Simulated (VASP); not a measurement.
VASP, PAW. Band gap of ZnF2 (rutile) (no spin-orbit coupling).

```tsv
level	band gap (eV)
r2SCAN (own cell)	4.21
```

Question: Estimate the band gap from PBE (own cell), SCAN (own cell), PBEsol (own cell) and from experiment.

Answer: 
The PBE (own cell) comes out as 3.43 eV and the SCAN (own cell) comes out as 4.13 eV. The PBEsol (own cell) comes out as 3.35 eV and the measured is 7.50 eV (as given by Dominik Kurzydłowski et al., Inorganic Chemistry (2020), arXiv:1912.01850; midpoint of the printed range).

Only levels that ran to the end are used. Left out are those held back, those with too coarse a band path, GW runs whose mesh misses a band edge, hybrids' fits of cells that aren't cubic and levels without matching references; a question may draw on a part of the rest.

The compound is ZnF2 in the rutile structure.
